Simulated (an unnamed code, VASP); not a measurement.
## ZnSe (Stilleite) in two plane-wave programs

Wanted: the spread between two codes on one cell, functional and k mesh. The cell is taken from a series of runs on this material, whose earlier steps may have relaxed, scaled, displaced or heated it; both programs get it as it stands.

Calculated with the unnamed code; plane waves, with VASP 6.6.1 beside it; LDA.

### Step 1. Starting point

Symmetry: I-4m2, No. 119, tetragonal system. The conventional cell has a = 4.055 Å, b = 4.055 Å, c = 5.360 Å, α = 90.00°, β = 90.00°, γ = 90.00°. Zn has 4 Se at 2.43 Å nearest. Nearest to Se lie 4 Zn at 2.43 Å. Farther neighbours and most contacts between anions are not listed.

Structure file:

```cif
data_structure
_symmetry_space_group_name_H-M 'P 1'
_symmetry_Int_Tables_number 1
_cell_length_a 3.9247
_cell_length_b 3.9247
_cell_length_c 4.0548
_cell_angle_alpha 58.897
_cell_angle_beta 58.897
_cell_angle_gamma 62.206
_cell_volume 44.06
loop_
_atom_site_label
_atom_site_type_symbol
_atom_site_fract_x
_atom_site_fract_y
_atom_site_fract_z
_atom_site_occupancy
Zn1 Zn 0.00000 0.00000 0.00000 1
Se2 Se 0.75000 0.75000 0.75000 1
```

### Step 2. VASP: zone-centre phonons, LDA

Second derivatives magnify differences that forces hide, and they need a tight electronic threshold.

Lines of VASP's logs that name or quote its potential files are left out.

The input, INCAR:

```
SYSTEM = ZnSe
PREC = Accurate
ENCUT = 500
EDIFF = 1E-08
NELM = 120
ISMEAR = 0
SIGMA = 0.01
LREAL = .FALSE.
ALGO = Normal
GGA = CA
NBANDS = 15
LORBIT = 11
LWAVE = .FALSE.
LCHARG = .FALSE.
ISIF = 2
IBRION = 8
LEPSILON = .TRUE.
LASPH = .TRUE.
GGA_COMPAT = .FALSE.
EFERMI = MIDGAP
KPAR = 2
```

The input, POSCAR:

```
ZnSe
1.0
    0.0000000000      2.8671856885      2.6800216182
    2.8671856885      0.0000000000      2.6800216182
    2.8671856885      2.8671856885      0.0000000000
Zn Se
1 1
Direct
    0.0000000000      0.0000000000      0.0000000000
    0.7500000000      0.7500000000      0.7500000000
```

The input, KPOINTS:

```
Automatic mesh
0
Gamma
12 12 12
0 0 0
```

PAW data sets: Zn and Se (LDA family, release 64).

Launch:

```console
$ mpirun -np 2 vasp_std
```

Numbers of over 12 decimals in the logs are rounded to 6 here.

The log of the run:

```text
[banner, memory and clock lines left out]
running    2 mpi-ranks, on    1 nodes
 distrk:  each k-point on    1 cores,    2 groups
 distr:  one band on    1 cores,    1 groups

 POSCAR found type information on POSCAR ZnSe
 POSCAR found :  2 types and       2 ions
 LDA part: xc-table for (Slater(with rela. corr.)+CA(PZ))
 , standard interpolation
 POSCAR, INCAR and KPOINTS ok, starting setup
 FFT: planning ... GRIDC
 FFT: planning ... GRID_SOFT
 FFT: planning ... GRID
 WAVECAR not read
 entering main loop
       N       E                     dE             d eps       ncg     rms          rms(c)
DAV:   1     0.854396592627E+02    0.85440E+02   -0.87249E+03  4913   0.135E+03
DAV:   2    -0.224851162480E+01   -0.87688E+02   -0.82728E+02  5499   0.258E+02
DAV:   3    -0.762027141158E+01   -0.53718E+01   -0.53490E+01  5891   0.635E+01
DAV:   4    -0.766655530015E+01   -0.46284E-01   -0.46278E-01  5912   0.629E+00
DAV:   5    -0.766679520215E+01   -0.23990E-03   -0.23990E-03  6213   0.413E-01    0.506E+00
DAV:   6    -0.738610542269E+01    0.28069E+00   -0.59525E-01  7092   0.269E+01    0.384E+00
DAV:   7    -0.736053221200E+01    0.25573E-01   -0.16072E-01  5835   0.404E+00    0.159E+00
DAV:   8    -0.735616724959E+01    0.43650E-02   -0.34556E-03  7228   0.790E-01    0.420E-01
DAV:   9    -0.735561288536E+01    0.55436E-03   -0.93678E-04  5744   0.260E-01    0.593E-02
DAV:  10    -0.735562990377E+01   -0.17018E-04   -0.10774E-04  5940   0.110E-01    0.175E-02
DAV:  11    -0.735562400157E+01    0.59022E-05   -0.13377E-05  7443   0.609E-02    0.409E-03
DAV:  12    -0.735562406282E+01   -0.61250E-07   -0.22918E-06  5744   0.109E-02    0.120E-03
DAV:  13    -0.735562408201E+01   -0.19185E-07   -0.77422E-08  6122   0.290E-03    0.484E-04
DAV:  14    -0.735562408287E+01   -0.86584E-09   -0.14797E-09  3348   0.619E-04
   1 F= -.73556241E+01 E0= -.73556241E+01  d E =0.000000E+00
 Linear response reoptimize wavefunctions to high precision
DAV:   1    -0.735562408210E+01    0.77307E-09   -0.14483E-09  4832   0.682E-04
DAV:   2    -0.735562408215E+01   -0.53205E-10   -0.48694E-10  2816   0.163E-04
 Linear response G [H, r] |phi>, progress :
  Direction:   1
       N       E                     dE             d eps       ncg     rms
RMM:   1    -0.495998692643E+02   -0.49600E+02    0.20052E+02  8076   0.705E+01
RMM:   2    -0.531197288325E+02   -0.35199E+01   -0.99568E+00  8305   0.235E+01
RMM:   3    -0.532609297834E+02   -0.14120E+00   -0.42224E-01  8749   0.494E+00
RMM:   4    -0.532697678623E+02   -0.88381E-02   -0.23276E-02  9173   0.966E-01
RMM:   5    -0.532700012011E+02   -0.23334E-03   -0.15445E-03  9264   0.245E-01
RMM:   6    -0.532700805205E+02   -0.79319E-04    0.14761E-05  9420   0.668E-02
RMM:   7    -0.532700972316E+02   -0.16711E-04    0.55051E-05  9391   0.208E-02
RMM:   8    -0.532701035279E+02   -0.62963E-05    0.26439E-05  8192   0.699E-03
RMM:   9    -0.532701055495E+02   -0.20217E-05    0.23366E-05  7249   0.248E-03
RMM:  10    -0.532701062467E+02   -0.69715E-06    0.77494E-06  6661   0.101E-03
RMM:  11    -0.532701064604E+02   -0.21368E-06    0.16430E-06  5803   0.462E-04
RMM:  12    -0.532701065404E+02   -0.80038E-07    0.47834E-06  5188   0.288E-04
RMM:  13    -0.532701065658E+02   -0.25356E-07   -0.32481E-07  4654   0.211E-04
RMM:  14    -0.532701065826E+02   -0.16863E-07    0.20280E-06  4184   0.194E-04
RMM:  15    -0.532701065616E+02    0.21081E-07    0.18472E-06  3743   0.183E-04
RMM:  16    -0.532701065707E+02   -0.91571E-08    0.39501E-06  3381   0.180E-04
RMM:  17    -0.532701065635E+02    0.72172E-08   -0.10275E-06  3171   0.180E-04
 Linear response G [H, r] |phi>, progress :
  Direction:   2
       N       E                     dE             d eps       ncg     rms
RMM:   1    -0.467326616058E+02   -0.46733E+02    0.21558E+02  8031   0.710E+01
RMM:   2    -0.505359647809E+02   -0.38033E+01   -0.86459E+00  8255   0.224E+01
RMM:   3    -0.506763178529E+02   -0.14035E+00   -0.32169E-01  8729   0.446E+00
RMM:   4    -0.506838806581E+02   -0.75628E-02   -0.18714E-02  9242   0.883E-01
RMM:   5    -0.506841605356E+02   -0.27988E-03   -0.79703E-04  9259   0.219E-01
RMM:   6    -0.506842474686E+02   -0.86933E-04    0.63227E-05  9436   0.589E-02
RMM:   7    -0.506842646551E+02   -0.17187E-04    0.68953E-05  9391   0.184E-02
RMM:   8    -0.506842712086E+02   -0.65535E-05    0.26620E-05  8140   0.603E-03
RMM:   9    -0.506842731695E+02   -0.19609E-05   -0.96258E-06  7201   0.216E-03
RMM:  10    -0.506842739137E+02   -0.74422E-06   -0.12387E-05  6617   0.859E-04
RMM:  11    -0.506842740921E+02   -0.17837E-06   -0.12010E-05  5817   0.398E-04
RMM:  12    -0.506842741701E+02   -0.78025E-07   -0.14660E-05  5196   0.245E-04
RMM:  13    -0.506842742095E+02   -0.39360E-07   -0.10939E-05  4730   0.184E-04
RMM:  14    -0.506842742191E+02   -0.96580E-08   -0.12838E-05  4314   0.167E-04
RMM:  15    -0.506842742059E+02    0.13199E-07   -0.83569E-06  3872   0.159E-04
[...]
RMM:   7    -0.861043163327E+00    0.11732E-06   -0.67071E-07  5638   0.994E-04
RMM:   8    -0.861043166648E+00   -0.33212E-08   -0.42306E-07  5604   0.389E-04
RMM:   9    -0.861043141503E+00    0.25145E-07   -0.42470E-08  5040   0.181E-04
RMM:  10    -0.861043141800E+00   -0.29632E-09    0.14363E-08  4048   0.889E-05
 change of polarisation eV/A/(eV/A) component  3 :     0.649    -0.418     1.722
[...]
Direction:   3
       N       E                     dE             d eps       ncg     rms          rms(c)
RMM:   1    -0.786516368355E+00   -0.78652E+00   -0.33194E+00 11768   0.359E+00
RMM:   2    -0.860573887295E+00   -0.74058E-01   -0.15004E-02 14727   0.696E-01    0.139E+00
RMM:   3    -0.824155162564E+00    0.36419E-01   -0.21876E-02 13910   0.813E-01    0.754E-01
RMM:   4    -0.839302345886E+00   -0.15147E-01   -0.26382E-02 14745   0.868E-01    0.139E-01
RMM:   5    -0.847085681540E+00   -0.77833E-02   -0.11399E-03 14626   0.182E-01    0.294E-02
RMM:   6    -0.847938860410E+00   -0.85318E-03   -0.59616E-05 14113   0.448E-02    0.156E-02
RMM:   7    -0.848179952715E+00   -0.24109E-03   -0.59560E-06 14950   0.126E-02    0.120E-03
RMM:   8    -0.848197007379E+00   -0.17055E-04   -0.85565E-07 14712   0.239E-03    0.792E-04
RMM:   9    -0.848196053853E+00    0.95353E-06    0.15910E-07 15377   0.821E-04    0.680E-05
RMM:  10    -0.848198081962E+00   -0.20281E-05    0.10042E-07 12269   0.219E-04    0.367E-05
RMM:  11    -0.848198281949E+00   -0.19999E-06    0.79607E-08 10672   0.997E-05    0.536E-06
 change of polarisation eV/A/(eV/A) component  3 :     0.542     0.066     1.604
 dielectric tensor                  component  3 :     2.227     0.270     7.588
 Linear response DOF=           4
 Linear response progress:
  Degree of freedom:   1/  4
       N       E                     dE             d eps       ncg     rms          rms(c)
RMM:   1    -0.213103095646E+00   -0.21310E+00   -0.12229E-02 19973   0.204E+00
RMM:   2    -0.211280641188E+00    0.18225E-02   -0.25624E-03 22818   0.382E-01    0.877E-02
RMM:   3    -0.211029754337E+00    0.25089E-03   -0.35605E-05 25815   0.476E-02    0.527E-02
RMM:   4    -0.210721939883E+00    0.30781E-03   -0.15741E-05 26838   0.270E-02    0.255E-03
RMM:   5    -0.210738107814E+00   -0.16168E-04   -0.50556E-07 27630   0.492E-03    0.730E-04
RMM:   6    -0.210736941656E+00    0.11662E-05   -0.33893E-08 28005   0.993E-04    0.333E-04
RMM:   7    -0.210736747311E+00    0.19435E-06   -0.82504E-09 27492   0.293E-04    0.337E-05
RMM:   8    -0.210736395453E+00    0.35186E-06   -0.80201E-10 27738   0.103E-04    0.111E-05
RMM:   9    -0.210736396170E+00   -0.71748E-09   -0.33546E-10 28593   0.367E-05    0.342E-06
 first order change of Fermi-energy  -0.11464E-04
 force on displaced ion       1 direction 1 :  -5.912   0.000  -0.000
 Born effective charge ion    1 direction 1 :   2.082   0.000   0.000
 Linear response progress:
  Degree of freedom:   2/  4
       N       E                     dE             d eps       ncg     rms          rms(c)
RMM:   1    -0.212580720893E+00   -0.21258E+00   -0.86939E-03 11764   0.205E+00
RMM:   2    -0.210970838679E+00    0.16099E-02   -0.22655E-03 13298   0.363E-01    0.836E-02
RMM:   3    -0.210712892140E+00    0.25795E-03   -0.34753E-05 15069   0.459E-02    0.504E-02
RMM:   4    -0.210398393656E+00    0.31450E-03   -0.17985E-05 15324   0.291E-02    0.284E-03
RMM:   5    -0.210414922827E+00   -0.16529E-04   -0.65485E-07 16116   0.562E-03    0.782E-04
RMM:   6    -0.210412270543E+00    0.26523E-05   -0.31458E-08 16421   0.107E-03    0.353E-04
RMM:   7    -0.210412017350E+00    0.25319E-06   -0.58339E-09 16232   0.310E-04    0.309E-05
RMM:   8    -0.210411787702E+00    0.22965E-06   -0.47371E-10 16264   0.942E-05    0.131E-05
RMM:   9    -0.210411815780E+00   -0.28078E-07   -0.28836E-11 16658   0.371E-05    0.322E-06
RMM:  10    -0.210411809141E+00    0.66387E-08    0.86103E-11 15355   0.150E-05    0.200E-06
 first order change of Fermi-energy  -0.62814E-04
 force on displaced ion       1 direction 3 :   0.000   0.000  -5.677
 Born effective charge ion    1 direction 3 :   0.000   0.000   1.868
 Linear response progress:
  Degree of freedom:   3/  4
       N       E                     dE             d eps       ncg     rms          rms(c)
RMM:   1    -0.826856389331E-01   -0.82686E-01    0.10623E-01 34807   0.174E+00
RMM:   2    -0.821146736821E-01    0.57097E-03   -0.32121E-03 22356   0.496E-01    0.120E-01
RMM:   3    -0.822738633083E-01   -0.15919E-03   -0.17498E-04 25231   0.103E-01    0.654E-02
RMM:   4    -0.825627663157E-01   -0.28890E-03   -0.44705E-05 25478   0.466E-02    0.820E-03
RMM:   5    -0.825668618676E-01   -0.40956E-05   -0.14741E-06 25646   0.933E-03    0.388E-03
RMM:   6    -0.825584439079E-01    0.84180E-05   -0.12604E-07 25587   0.247E-03    0.175E-03
RMM:   7    -0.825542240480E-01    0.42199E-05   -0.37855E-08 25785   0.969E-04    0.353E-04
RMM:   8    -0.825562826823E-01   -0.20586E-05   -0.71345E-09 26565   0.323E-04    0.509E-05
RMM:   9    -0.825564500221E-01   -0.16734E-06   -0.45646E-10 26590   0.104E-04    0.139E-05
RMM:  10    -0.825563472495E-01    0.10277E-06    0.27619E-11 26917   0.263E-05    0.507E-06
RMM:  11    -0.825563648383E-01   -0.17589E-07   -0.31840E-10 23389   0.106E-05    0.220E-06
RMM:  12    -0.825563696200E-01   -0.47817E-08   -0.13110E-10 15734   0.562E-06    0.228E-07
 first order change of Fermi-energy   0.12781E-03
 force on displaced ion       2 direction 1 :  -5.930   0.000  -0.000
 Born effective charge ion    2 direction 1 :  -2.088   0.000   0.000
 Linear response progress:
  Degree of freedom:   4/  4
       N       E                     dE             d eps       ncg     rms          rms(c)
RMM:   1    -0.824629883235E-01   -0.82463E-01    0.99717E-02 20075   0.171E+00
RMM:   2    -0.818543113520E-01    0.60868E-03   -0.32031E-03 13258   0.487E-01    0.113E-01
RMM:   3    -0.819918935167E-01   -0.13758E-03   -0.16116E-04 14633   0.989E-02    0.624E-02
RMM:   4    -0.822567221624E-01   -0.26483E-03   -0.34549E-05 14903   0.416E-02    0.753E-03
RMM:   5    -0.822660885378E-01   -0.93664E-05   -0.10292E-06 15016   0.737E-03    0.366E-03
RMM:   6    -0.822575072459E-01    0.85813E-05   -0.11095E-07 14944   0.186E-03    0.117E-03
RMM:   7    -0.822546156034E-01    0.28916E-05   -0.49096E-08 15050   0.683E-04    0.223E-04
RMM:   8    -0.822562491908E-01   -0.16336E-05   -0.38306E-08 15511   0.223E-04    0.300E-05
RMM:   9    -0.822563255721E-01   -0.76381E-07   -0.28600E-08 15269   0.722E-05    0.848E-06
RMM:  10    -0.822562379022E-01    0.87670E-07   -0.33711E-08 15181   0.211E-05    0.296E-06
RMM:  11    -0.822562449172E-01   -0.70149E-08   -0.27246E-08 13555   0.921E-06    0.151E-06
 first order change of Fermi-energy   0.74741E-03
 force on displaced ion       2 direction 3 :  -0.000  -0.000  -5.692
 Born effective charge ion    2 direction 3 :   0.000   0.000  -1.875
 Born effective charges drift removed
 Linear response finished
```

Hardware: 2 MPI ranks of AMD EPYC 9R45 (Zen 5), shared host.

Parts of OUTCAR (step 2):

```text
ion  position               nearest neighbor table
   1  0.000  0.000  0.000-   2 2.43   2 2.43   2 2.43   2 2.43
   2  0.750  0.750  0.750-   1 2.43   1 2.43   1 2.43   1 2.43

  LATTYP: Found a body centered tetragonal cell.
 ALAT       =     4.0548128865
 C/A-ratio  =     1.3218965675

 Subroutine GETGRP returns: Found  8 space group operations
 (whereof  8 operations were pure point group operations)

The static configuration has the point symmetry D_2d.

 Found    163 irreducible k-points:

   k-points           NKPTS =    163   k-points in BZ     NKDIM =    163   number of bands    NBANDS=     15

   dimension x,y,z NGX =    30 NGY =   30 NGZ =   30
   dimension x,y,z NGXF=    60 NGYF=   60 NGZF=   60

   ENCUT  =  500.0 eV  36.75 Ry    6.06 a.u.   7.16  7.16  7.39*2*pi/ulx,y,z

   NELECT =      18.0000    total number of electrons

 k-points in reciprocal lattice and weights: Automatic mesh
   0.00000000  0.00000000  0.00000000       0.001
   0.08333333  0.00000000  0.00000000       0.005
   0.16666667  0.00000000  0.00000000       0.005
   0.25000000  0.00000000  0.00000000       0.005
   0.33333333  0.00000000  0.00000000       0.005
   0.41666667  0.00000000  0.00000000       0.005
   0.50000000  0.00000000  0.00000000       0.002
   0.08333333  0.08333333  0.00000000       0.001
   0.16666667  0.08333333  0.00000000       0.005
[...]
-0.33333333  0.16666667  0.50000000       0.002
  -0.25000000  0.25000000  0.50000000       0.001

 average (electrostatic) potential at core
       1 -37.9959       2 -61.9526

  Total       -0.5428338     -0.5428338      0.0908130      0.0000000      0.0000000     -0.0000000
  in kB      -19.7377464    -19.7377464      3.3020124      0.0000000      0.0000000     -0.0000000
  external PRESSURE =     -12.0578268 kB  Pullay stress =       0.0000000 kB

  energy-cutoff  :      500.00
  volume of cell :       44.06
      direct lattice vectors                 reciprocal lattice vectors
     0.000000000  2.867185689  2.680021618    -0.174387031  0.174387031  0.186565659
     2.867185689  0.000000000  2.680021618     0.174387031 -0.174387031  0.186565659
     2.867185689  2.867185689  0.000000000     0.174387031  0.174387031 -0.186565659

 POSITION                                       TOTAL-FORCE (eV/Angst)
 -----------------------------------------------------------------------------------
      0.00000      0.00000      0.00000         0.000000      0.000000     -0.000000
      4.30078      4.30078      4.02003        -0.000000     -0.000000      0.000000
 -----------------------------------------------------------------------------------
    total drift:                                0.000001      0.000001     -0.000000

 MACROSCOPIC STATIC DIELECTRIC TENSOR (including local field effects in DFT)
 ------------------------------------------------------
           7.739668     0.000000     0.000000
           0.000000     7.739668     0.000000
           0.000000     0.000000     7.588280
 ------------------------------------------------------

 PIEZOELECTRIC TENSOR (including local field effects)  for field in x, y, z        (C/m^2)
          XX          YY          ZZ          XY          YZ          ZX
  --------------------------------------------------------------------------------
  x     0.00000     0.00000     0.00000     0.00000     0.66727     0.00000
  y     0.00000     0.00000     0.00000     0.00000     0.00000     0.66727
  z     0.00000     0.00000     0.00000     0.75407     0.00000     0.00000

 BORN EFFECTIVE CHARGES (including local field effects) (in |e|, cummulative output)
 ---------------------------------------------------------------------------------
 ion    1
    1     2.08577     0.00000     0.00000
    2    -0.00000     2.08577     0.00000
    3     0.00000     0.00000     1.87130
 ion    2
    1    -2.08577     0.00000     0.00000
    2     0.00000    -2.08577     0.00000
    3     0.00000     0.00000    -1.87130

 Eigenvectors and eigenvalues of the dynamical matrix
 ----------------------------------------------------

   1 f  =    6.360130 THz    39.961878 2PiTHz  212.151114 cm-1    26.303374 meV
             X         Y         Z           dx          dy          dz
      0.000000  0.000000  0.000000     0.000000    0.739086    0.000000
      4.300779  4.300779  4.020032     0.000000   -0.673611    0.000000

   2 f  =    6.360130 THz    39.961878 2PiTHz  212.151114 cm-1    26.303374 meV
             X         Y         Z           dx          dy          dz
      0.000000  0.000000  0.000000    -0.739086    0.000000    0.000000
      4.300779  4.300779  4.020032     0.673611   -0.000000    0.000000

   3 f  =    6.232007 THz    39.156856 2PiTHz  207.877386 cm-1    25.773499 meV
             X         Y         Z           dx          dy          dz
      0.000000  0.000000  0.000000     0.000000    0.000000    0.739141
      4.300779  4.300779  4.020032     0.000000    0.000000   -0.673551

   4 f/i=    0.004226 THz     0.026551 2PiTHz    0.140952 cm-1     0.017476 meV
             X         Y         Z           dx          dy          dz
      0.000000  0.000000  0.000000     0.000000    0.000000   -0.673551
      4.300779  4.300779  4.020032     0.000000    0.000000   -0.739141

   5 f/i=    0.004828 THz     0.030336 2PiTHz    0.161047 cm-1     0.019967 meV
             X         Y         Z           dx          dy          dz
      0.000000  0.000000  0.000000     0.630566   -0.236935    0.000000
      4.300779  4.300779  4.020032     0.691857   -0.259966    0.000000

   6 f/i=    0.004828 THz     0.030336 2PiTHz    0.161047 cm-1     0.019967 meV
             X         Y         Z           dx          dy          dz
      0.000000  0.000000  0.000000    -0.236935   -0.630566    0.000000
      4.300779  4.300779  4.020032    -0.259966   -0.691857    0.000000

 MACROSCOPIC STATIC DIELECTRIC TENSOR IONIC CONTRIBUTION
 ------------------------------------------------------
           3.017338    -0.000000     0.000000
          -0.000000     3.017338    -0.000000
           0.000000    -0.000000     2.529642
 ------------------------------------------------------

 ELASTIC MODULI CONTR FROM IONIC RELAXATION (kBar)
 Direction    XX          YY          ZZ          XY          YZ          ZX
 --------------------------------------------------------------------------------
 XX           0.0000      0.0000      0.0000      0.0000      0.0000      0.0000
 YY           0.0000      0.0000      0.0000      0.0000      0.0000      0.0000
 ZZ           0.0000      0.0000      0.0000      0.0000      0.0000      0.0000
 XY           0.0000      0.0000      0.0000   -176.1025     -0.0000      0.0000
 YZ           0.0000      0.0000      0.0000     -0.0000   -192.3152      0.0000
 ZX           0.0000      0.0000      0.0000      0.0000      0.0000   -177.2133
 --------------------------------------------------------------------------------

 PIEZOELECTRIC TENSOR IONIC CONTR  for field in x, y, z        (C/m^2)
          XX          YY          ZZ          XY          YZ          ZX
  --------------------------------------------------------------------------------
  x     0.00000     0.00000     0.00000    -0.00000    -0.71679     0.00000
  y     0.00000     0.00000     0.00000     0.00000     0.00000    -0.68807
  z     0.00000     0.00000     0.00000    -0.62804    -0.00000     0.00000
```

(Part 1 of 2 ends here.)

[Lines on the potential files, build, host, timing and source positions are cut from VASP's logs without a mark.]

[Logs are printed without paths, hosts, clocks, repeated set-up lines and the standing remarks that a program may print on its own settings, such as how far it seeks lower states.]

[Hosts, paths, dates, database ids (printed as entryN), source tags and the programs' standing remarks are cut or masked in the printed files.]

[VASP runs that did not converge can be left out without a line of their own.]
